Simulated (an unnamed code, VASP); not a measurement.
# ZrO2 (Cubic zirconia) in two plane-wave programs

Wanted: the spread between two codes on one cell, functional and k mesh. The cell is taken from a series of runs on this material, whose earlier steps may have relaxed, scaled, displaced or heated it; both programs get it as it stands.

Method: plane waves, with VASP 6.6.1 beside it; LDA, in the unnamed code.

### 1. The structure

Symmetry: Immm, No. 71, orthorhombic system. Conventional cell: a = 3.448 Å, b = 3.623 Å, c = 5.040 Å, α = 90.00°, β = 90.00°, γ = 90.00°. Nearest to O lie 4 Zr at 2.15 to 2.19 Å. Nearest to Zr lie 8 O at 2.15 to 2.19 Å. Farther neighbours and most contacts between anions are not listed.

### 2. VASP: zone-centre phonons, LDA, pair 1

Second derivatives magnify differences that forces hide, and they need a tight electronic threshold.

Lines of VASP's logs that name or quote its potential files are left out.

File INCAR:

```
SYSTEM = ZrO2
PREC = Accurate
ENCUT = 600
EDIFF = 1E-08
NELM = 120
ISMEAR = 0
SIGMA = 0.01
LREAL = .FALSE.
ALGO = Normal
GGA = CA
NBANDS = 18
LASPH = .TRUE.
LORBIT = 11
LWAVE = .FALSE.
LCHARG = .FALSE.
ISIF = 2
IBRION = 8
GGA_COMPAT = .FALSE.
EFERMI = MIDGAP
KPAR = 2
```

File POSCAR:

```
ZrO2
1.0
   -0.0621318432      2.4999716084      2.5198211604
    2.4999716084     -0.0621318432      2.5198211604
    2.4378397652      2.4378397652      0.0000000000
O Zr
2 1
Direct
    0.2540968854      0.2540968854      0.2459031146
    0.7459031146      0.7459031146      0.7540968854
    0.0000000000      0.0000000000      0.0000000000
```

File KPOINTS:

```
Automatic mesh
0
Gamma
8 8 8
0 0 0
```

Potentials, in the order of the species: O and Zr_sv (LDA family, release 64).

Launch:

```sh
mpirun -np 2 vasp_std
```

Numbers of over 12 decimals in the logs are rounded to 6 here.

The program printed:

```text
[banner, memory and clock lines left out]
running    2 mpi-ranks, on    1 nodes
 distrk:  each k-point on    1 cores,    2 groups
 distr:  one band on    1 cores,    1 groups

 POSCAR found type information on POSCAR O Zr
 POSCAR found :  2 types and       3 ions
 LDA part: xc-table for (Slater(with rela. corr.)+CA(PZ))
 , standard interpolation
 POSCAR, INCAR and KPOINTS ok, starting setup
 FFT: planning ... GRIDC
 FFT: planning ... GRID_SOFT
 FFT: planning ... GRID
 WAVECAR not read
 entering main loop
       N       E                     dE             d eps       ncg     rms          rms(c)
DAV:   1     0.198558844396E+03    0.19856E+03   -0.15763E+04  3420   0.154E+03
DAV:   2    -0.276118793663E+02   -0.22617E+03   -0.21993E+03  4146   0.379E+02
DAV:   3    -0.371045480643E+02   -0.94927E+01   -0.94517E+01  4582   0.755E+01
DAV:   4    -0.374405254658E+02   -0.33598E+00   -0.33576E+00  4702   0.107E+01
DAV:   5    -0.374459750885E+02   -0.54496E-02   -0.54492E-02  4346   0.139E+00    0.270E+01
DAV:   6    -0.314986974958E+02    0.59473E+01   -0.24405E+01  3570   0.413E+01    0.998E+00
DAV:   7    -0.314109903983E+02    0.87707E-01   -0.13077E+00  4626   0.840E+00    0.779E+00
DAV:   8    -0.313532307693E+02    0.57760E-01   -0.23847E-01  3488   0.457E+00    0.124E+00
DAV:   9    -0.313480382777E+02    0.51925E-02   -0.33090E-02  3922   0.137E+00    0.490E-01
DAV:  10    -0.313480576187E+02   -0.19341E-04   -0.42536E-03  3592   0.663E-01    0.248E-01
DAV:  11    -0.313479803755E+02    0.77243E-04   -0.87990E-04  3462   0.294E-01    0.744E-02
DAV:  12    -0.313479559572E+02    0.24418E-04   -0.10273E-04  3708   0.897E-02    0.900E-03
DAV:  13    -0.313479559078E+02    0.49403E-07   -0.25057E-06  4192   0.151E-02    0.439E-03
DAV:  14    -0.313479558402E+02    0.67531E-07   -0.26726E-07  4442   0.399E-03    0.423E-03
DAV:  15    -0.313479558216E+02    0.18610E-07   -0.48662E-08  3670   0.228E-03    0.490E-04
DAV:  16    -0.313479558212E+02    0.39472E-09   -0.43413E-09  1738   0.552E-04
   1 F= -.31347956E+02 E0= -.31347956E+02  d E =0.000000E+00
 Linear response reoptimize wavefunctions to high precision
DAV:   1    -0.313479558212E+02    0.17280E-10   -0.31101E-09  3510   0.370E-04
DAV:   2    -0.313479558212E+02   -0.21828E-10   -0.74225E-11  1722   0.508E-05
 Linear response DOF=           4
 Linear response progress:
  Degree of freedom:   1/  4
       N       E                     dE             d eps       ncg     rms          rms(c)
RMM:   1    -0.371812122231E+00   -0.37181E+00    0.16338E-01 21688   0.356E+00
RMM:   2    -0.358110061758E+00    0.13702E-01   -0.11011E-02 17610   0.697E-01    0.220E-01
RMM:   3    -0.359565213938E+00   -0.14552E-02   -0.23863E-03 19351   0.261E-01    0.117E-01
RMM:   4    -0.361430796701E+00   -0.18656E-02   -0.89915E-04 18923   0.178E-01    0.236E-02
RMM:   5    -0.361549167622E+00   -0.11837E-03   -0.34433E-04 22723   0.648E-02    0.671E-03
RMM:   6    -0.361581824447E+00   -0.32657E-04   -0.47108E-05 23582   0.241E-02    0.446E-03
RMM:   7    -0.361564406546E+00    0.17418E-04   -0.99545E-06 23095   0.110E-02    0.126E-03
RMM:   8    -0.361576803608E+00   -0.12397E-04   -0.23373E-06 23730   0.507E-03    0.647E-04
RMM:   9    -0.361581656606E+00   -0.48530E-05   -0.25071E-06 24482   0.250E-03    0.253E-04
RMM:  10    -0.361580627891E+00    0.10287E-05   -0.21544E-06 24916   0.123E-03    0.350E-05
RMM:  11    -0.361580505237E+00    0.12265E-06   -0.10471E-06 25424   0.608E-04    0.420E-05
RMM:  12    -0.361580759524E+00   -0.25429E-06   -0.93949E-07 24960   0.307E-04    0.205E-05
RMM:  13    -0.361580748743E+00    0.10781E-07   -0.20454E-07 25705   0.161E-04    0.147E-05
RMM:  14    -0.361580741849E+00    0.68940E-08   -0.29613E-07 25177   0.859E-05    0.126E-05
RMM:  15    -0.361580755289E+00   -0.13440E-07   -0.99967E-08 24826   0.468E-05    0.891E-06
RMM:  16    -0.361580785584E+00   -0.30295E-07   -0.86987E-08 23538   0.288E-05    0.135E-06
RMM:  17    -0.361580794110E+00   -0.85259E-08   -0.26970E-08 24361   0.161E-05    0.753E-07
 first order change of Fermi-energy   0.46945E-04
 force on displaced ion       1 direction 1 : -12.069  -0.451  -0.003
 Linear response progress:
  Degree of freedom:   2/  4
       N       E                     dE             d eps       ncg     rms          rms(c)
RMM:   1    -0.371566226190E+00   -0.37157E+00    0.16649E-01  7713   0.356E+00
RMM:   2    -0.358147026899E+00    0.13419E-01   -0.11078E-02  6368   0.693E-01    0.227E-01
RMM:   3    -0.359599067782E+00   -0.14520E-02   -0.24435E-03  6802   0.263E-01    0.122E-01
RMM:   4    -0.361463773840E+00   -0.18647E-02   -0.91258E-04  6683   0.180E-01    0.251E-02
RMM:   5    -0.361572905593E+00   -0.10913E-03   -0.34213E-04  7988   0.645E-02    0.958E-03
RMM:   6    -0.361608974196E+00   -0.36069E-04   -0.45945E-05  8153   0.246E-02    0.464E-03
RMM:   7    -0.361610570886E+00   -0.15967E-05   -0.11536E-05  8312   0.108E-02    0.286E-03
RMM:   8    -0.361607866583E+00    0.27043E-05   -0.57429E-06  8023   0.543E-03    0.713E-04
RMM:   9    -0.361607563647E+00    0.30294E-06   -0.58533E-06  8558   0.261E-03    0.452E-04
RMM:  10    -0.361608174499E+00   -0.61085E-06   -0.27217E-06  8537   0.130E-03    0.704E-05
RMM:  11    -0.361607581328E+00    0.59317E-06   -0.19251E-06  8611   0.668E-04    0.546E-05
RMM:  12    -0.361607828784E+00   -0.24746E-06   -0.10431E-06  8578   0.353E-04    0.239E-05
RMM:  13    -0.361607899176E+00   -0.70393E-07   -0.59743E-07  8795   0.188E-04    0.906E-06
RMM:  14    -0.361607916573E+00   -0.17397E-07   -0.28865E-07  8628   0.974E-05    0.269E-06
RMM:  15    -0.361607927944E+00   -0.11371E-07   -0.19028E-07  8736   0.529E-05    0.112E-06
RMM:  16    -0.361607923419E+00    0.45250E-08   -0.90094E-08  8157   0.289E-05    0.493E-07
 first order change of Fermi-energy  -0.14249E+00
 force on displaced ion       1 direction 3 :   0.000   0.000 -11.796
 Linear response progress:
  Degree of freedom:   3/  4
       N       E                     dE             d eps       ncg     rms          rms(c)
RMM:   1    -0.709883254376E+00   -0.70988E+00    0.18400E+00  6628   0.122E+01
RMM:   2    -0.664748555042E+00    0.45135E-01   -0.10098E-01  8379   0.225E+00    0.207E-01
RMM:   3    -0.666665416456E+00   -0.19169E-02   -0.30376E-02 10130   0.655E-01    0.778E-02
RMM:   4    -0.668321480885E+00   -0.16561E-02   -0.88944E-03 13037   0.279E-01    0.437E-02
RMM:   5    -0.668652141215E+00   -0.33066E-03   -0.67723E-04 13074   0.996E-02    0.136E-02
RMM:   6    -0.668636332335E+00    0.15809E-04   -0.13609E-04 13522   0.437E-02    0.321E-03
RMM:   7    -0.668616779578E+00    0.19553E-04   -0.20772E-05 13742   0.200E-02    0.154E-03
RMM:   8    -0.668615816492E+00    0.96309E-06   -0.32230E-06 13843   0.974E-03    0.136E-03
RMM:   9    -0.668615265906E+00    0.55059E-06   -0.67769E-07 13337   0.554E-03    0.242E-04
RMM:  10    -0.668616076385E+00   -0.81048E-06   -0.56949E-07 14229   0.306E-03    0.886E-05
RMM:  11    -0.668615961735E+00    0.11465E-06   -0.11245E-07 14405   0.191E-03    0.950E-05
RMM:  12    -0.668616172288E+00   -0.21055E-06    0.10485E-07 14358   0.120E-03    0.935E-05
RMM:  13    -0.668615580355E+00    0.59193E-06    0.23649E-07 13973   0.832E-04    0.124E-04
RMM:  14    -0.668616906355E+00   -0.13260E-05    0.20026E-07 13147   0.621E-04    0.710E-05
[...]
RMM:  22    -0.668620599983E+00    0.48293E-06    0.14487E-07 12327   0.798E-05    0.553E-06
RMM:  23    -0.668620469935E+00    0.13005E-06    0.14426E-07 13557   0.555E-05    0.542E-06
RMM:  24    -0.668620587189E+00   -0.11725E-06    0.11911E-07 12647   0.411E-05    0.283E-06
RMM:  25    -0.668620635389E+00   -0.48200E-07    0.10348E-07 13306   0.314E-05    0.231E-06
RMM:  26    -0.668620683008E+00   -0.47619E-07    0.82938E-08 12857   0.248E-05    0.128E-06
RMM:  27    -0.668620722297E+00   -0.39289E-07    0.77740E-08 12485   0.197E-05    0.545E-07
RMM:  28    -0.668620745003E+00   -0.22706E-07    0.60521E-08 10773   0.155E-05    0.360E-07
RMM:  29    -0.668620751695E+00   -0.66917E-08    0.56723E-08  9071   0.124E-05    0.492E-07
 first order change of Fermi-energy  -0.18817E-03
 force on displaced ion       3 direction 1 :  -6.717  -1.139  -0.000
 Linear response progress:
  Degree of freedom:   4/  4
       N       E                     dE             d eps       ncg     rms          rms(c)
RMM:   1    -0.708708900526E+00   -0.70871E+00    0.18775E+00  4303   0.122E+01
RMM:   2    -0.664381987811E+00    0.44327E-01   -0.98092E-02  5282   0.220E+00    0.208E-01
RMM:   3    -0.666328525098E+00   -0.19465E-02   -0.30979E-02  6178   0.644E-01    0.779E-02
RMM:   4    -0.668028605370E+00   -0.17001E-02   -0.92253E-03  7813   0.273E-01    0.444E-02
RMM:   5    -0.668348170319E+00   -0.31956E-03   -0.65263E-04  7843   0.961E-02    0.170E-02
RMM:   6    -0.668327414108E+00    0.20756E-04   -0.12618E-04  7940   0.434E-02    0.316E-03
RMM:   7    -0.668315462208E+00    0.11952E-04   -0.28872E-05  8092   0.199E-02    0.269E-03
RMM:   8    -0.668299864945E+00    0.15597E-04   -0.15296E-05  8091   0.104E-02    0.491E-04
RMM:   9    -0.668300494999E+00   -0.63005E-06   -0.11826E-05  8277   0.541E-03    0.228E-04
RMM:  10    -0.668302570978E+00   -0.20760E-05   -0.95286E-06  8349   0.305E-03    0.190E-04
RMM:  11    -0.668302234144E+00    0.33683E-06   -0.62615E-06  8620   0.185E-03    0.317E-04
RMM:  12    -0.668302092146E+00    0.14200E-06   -0.45493E-06  8338   0.115E-03    0.307E-04
RMM:  13    -0.668302782410E+00   -0.69026E-06   -0.39082E-06  8190   0.800E-04    0.261E-04
RMM:  14    -0.668303612538E+00   -0.83013E-06   -0.26787E-06  8130   0.580E-04    0.171E-04
[...]
RMM:  18    -0.668307057492E+00   -0.60785E-06   -0.88852E-07  7786   0.184E-04    0.162E-05
RMM:  19    -0.668307322891E+00   -0.26540E-06   -0.68104E-07  8117   0.131E-04    0.358E-06
RMM:  20    -0.668307415659E+00   -0.92767E-07   -0.50831E-07  8499   0.945E-05    0.317E-06
RMM:  21    -0.668307437032E+00   -0.21373E-07   -0.39383E-07  8123   0.701E-05    0.488E-06
RMM:  22    -0.668307417733E+00    0.19299E-07   -0.30734E-07  7016   0.536E-05    0.755E-06
RMM:  23    -0.668307434912E+00   -0.17179E-07   -0.22877E-07  6361   0.419E-05    0.837E-06
RMM:  24    -0.668307464208E+00   -0.29296E-07   -0.18077E-07  6761   0.335E-05    0.842E-06
RMM:  25    -0.668307506510E+00   -0.42302E-07   -0.13608E-07  6834   0.271E-05    0.783E-06
 first order change of Fermi-energy  -0.15223E-04
 force on displaced ion       3 direction 3 :   0.000  -0.000  -6.940
 Linear response finished
```

Hardware: 2 MPI ranks of Intel Xeon Platinum 8259CL at 2.50GHz (Skylake/Cascade Lake), shared host.

OUTCAR, selected parts (step 2):

```text
ion  position               nearest neighbor table
   1  0.254  0.254  0.246-   3 2.15   3 2.15   3 2.19   3 2.19
   2  0.746  0.746  0.754-   3 2.15   3 2.15   3 2.19   3 2.19
   3  0.000  0.000  0.000-   2 2.15   1 2.15   2 2.15   1 2.15   2 2.19   2 2.19   1 2.19   1 2.19

  LATTYP: Found a body centered orthorhombic cell.
 ALAT       =     3.4476260588
 B/A-ratio  =     1.0509728688
 C/A-ratio  =     1.4617717336

 Subroutine GETGRP returns: Found  8 space group operations
 (whereof  8 operations were pure point group operations)

The static configuration has the point symmetry D_2h.

 Found     95 irreducible k-points:

   k-points           NKPTS =     95   k-points in BZ     NKDIM =     95   number of bands    NBANDS=     18

   dimension x,y,z NGX =    28 NGY =   28 NGZ =   28
   dimension x,y,z NGXF=    56 NGYF=   56 NGZF=   56

   ENCUT  =  600.0 eV  44.10 Ry    6.64 a.u.   7.09  7.09  6.89*2*pi/ulx,y,z

   NELECT =      24.0000    total number of electrons

 k-points in reciprocal lattice and weights: Automatic mesh
   0.00000000  0.00000000  0.00000000       0.002
   0.12500000  0.00000000  0.00000000       0.008
   0.25000000  0.00000000  0.00000000       0.008
   0.37500000 -0.00000000  0.00000000       0.008
   0.50000000  0.00000000  0.00000000       0.004
   0.12500000  0.12500000  0.00000000       0.004
   0.25000000  0.12500000  0.00000000       0.008
   0.37500000  0.12500000  0.00000000       0.008
   0.50000000  0.12500000  0.00000000       0.008
[...]
0.25000000  0.25000000  0.50000000       0.004
  -0.25000000  0.25000000  0.50000000       0.004

 average (electrostatic) potential at core
       1 -67.1794       2 -67.1794       3 -74.8861

  Total        0.8570167      0.8570167      0.1179160      0.7606760      0.0000000      0.0000000
  in kB       43.6212748     43.6212748      6.0018022     38.7176285      0.0000000      0.0000000
  external PRESSURE =      31.0814506 kB  Pullay stress =       0.0000000 kB

  energy-cutoff  :      600.00
  volume of cell :       31.48
      direct lattice vectors                 reciprocal lattice vectors
    -0.062131843  2.499971608  2.519821160    -0.195152151  0.195152151  0.198426780
     2.499971608 -0.062131843  2.519821160     0.195152151 -0.195152151  0.198426780
     2.437839765  2.437839765  0.000000000     0.205099616  0.205099616 -0.198426780

 POSITION                                       TOTAL-FORCE (eV/Angst)
 -----------------------------------------------------------------------------------
      1.21892      1.21892      1.28056         0.000000      0.000000      0.009578
      3.65676      3.65676      3.75908        -0.000000     -0.000000     -0.009578
      0.00000      0.00000      0.00000        -0.000000      0.000000      0.000000
 -----------------------------------------------------------------------------------
    total drift:                                0.000000      0.000000      0.000000

 Eigenvectors and eigenvalues of the dynamical matrix
 ----------------------------------------------------

   1 f  =   17.953966 THz   112.808093 2PiTHz  598.879830 cm-1    74.251602 meV
             X         Y         Z           dx          dy          dz
      1.218920  1.218920  1.280557    -0.500000   -0.500000   -0.000000
      3.656760  3.656760  3.759085     0.500000    0.500000    0.000000
      0.000000  0.000000  0.000000    -0.000000    0.000000   -0.000000

   2 f  =   17.675672 THz   111.059525 2PiTHz  589.596967 cm-1    73.100674 meV
             X         Y         Z           dx          dy          dz
      1.218920  1.218920  1.280557    -0.500000    0.500000   -0.000000
      3.656760  3.656760  3.759085     0.500000   -0.500000    0.000000
      0.000000  0.000000  0.000000    -0.000000    0.000000    0.000000

   3 f  =   17.532023 THz   110.156947 2PiTHz  584.805326 cm-1    72.506587 meV
             X         Y         Z           dx          dy          dz
      1.218920  1.218920  1.280557     0.000000   -0.000000   -0.707107
      3.656760  3.656760  3.759085    -0.000000    0.000000    0.707107
      0.000000  0.000000  0.000000     0.000000   -0.000000   -0.000000

   4 f  =    9.011161 THz    56.618795 2PiTHz  300.579981 cm-1    37.267151 meV
             X         Y         Z           dx          dy          dz
      1.218920  1.218920  1.280557     0.430356    0.430356   -0.000000
      3.656760  3.656760  3.759085     0.430356    0.430356   -0.000000
      0.000000  0.000000  0.000000    -0.359983   -0.359983    0.000000

   5 f  =    8.461944 THz    53.167961 2PiTHz  282.260061 cm-1    34.995772 meV
             X         Y         Z           dx          dy          dz
      1.218920  1.218920  1.280557    -0.000000   -0.000000   -0.608411
      3.656760  3.656760  3.759085    -0.000000   -0.000000   -0.608411
      0.000000  0.000000  0.000000     0.000000    0.000000    0.509580

   6 f  =    7.579592 THz    47.623980 2PiTHz  252.827968 cm-1    31.346659 meV
             X         Y         Z           dx          dy          dz
      1.218920  1.218920  1.280557    -0.430079    0.430079    0.000000
      3.656760  3.656760  3.759085    -0.430079    0.430079   -0.000000
      0.000000  0.000000  0.000000     0.360643   -0.360643   -0.000000

   7 f/i=    0.000172 THz     0.001083 2PiTHz    0.005749 cm-1     0.000713 meV
             X         Y         Z           dx          dy          dz
      1.218920  1.218920  1.280557    -0.000000    0.000000    0.360327
      3.656760  3.656760  3.759085    -0.000000    0.000000    0.360327
      0.000000  0.000000  0.000000    -0.000000    0.000000    0.860423

   8 f/i=    0.003775 THz     0.023718 2PiTHz    0.125917 cm-1     0.015612 meV
             X         Y         Z           dx          dy          dz
      1.218920  1.218920  1.280557    -0.255013    0.255013   -0.000000
      3.656760  3.656760  3.759085    -0.255013    0.255013   -0.000000
      0.000000  0.000000  0.000000    -0.608224    0.608224   -0.000000

   9 f/i=    0.005287 THz     0.033220 2PiTHz    0.176357 cm-1     0.021865 meV
             X         Y         Z           dx          dy          dz
      1.218920  1.218920  1.280557     0.254546    0.254546   -0.000000
      3.656760  3.656760  3.759085     0.254546    0.254546   -0.000000
      0.000000  0.000000  0.000000     0.608615    0.608615   -0.000000

 ELASTIC MODULI CONTR FROM IONIC RELAXATION (kBar)
 Direction    XX          YY          ZZ          XY          YZ          ZX
 --------------------------------------------------------------------------------
 XX         -19.3766    -19.3766    -12.0142    -82.9234      0.0000      0.0000
 YY         -19.3766    -19.3766    -12.0142    -82.9234      0.0000      0.0000
 ZZ         -12.0142    -12.0142     -7.4493    -51.4156      0.0000      0.0000
 XY         -82.9234    -82.9234    -51.4156   -354.8766      0.0000      0.0000
 YZ           0.0000      0.0000      0.0000      0.0000   -381.7730   -155.6003
 ZX           0.0000      0.0000      0.0000      0.0000   -155.6003   -389.2514
 --------------------------------------------------------------------------------
```

(Continued in part 2 of 2.)

[Lines on the potential files, build, host, timing and source positions are cut from VASP's logs without a mark.]

[Logs are printed without paths, hosts, clocks, repeated set-up lines and the standing remarks that a program may print on its own settings, such as how far it seeks lower states.]

[Hosts, paths, dates, database ids (printed as entryN), source tags and the programs' standing remarks are cut or masked in the printed files.]

[VASP runs that did not converge can be left out without a line of their own.]
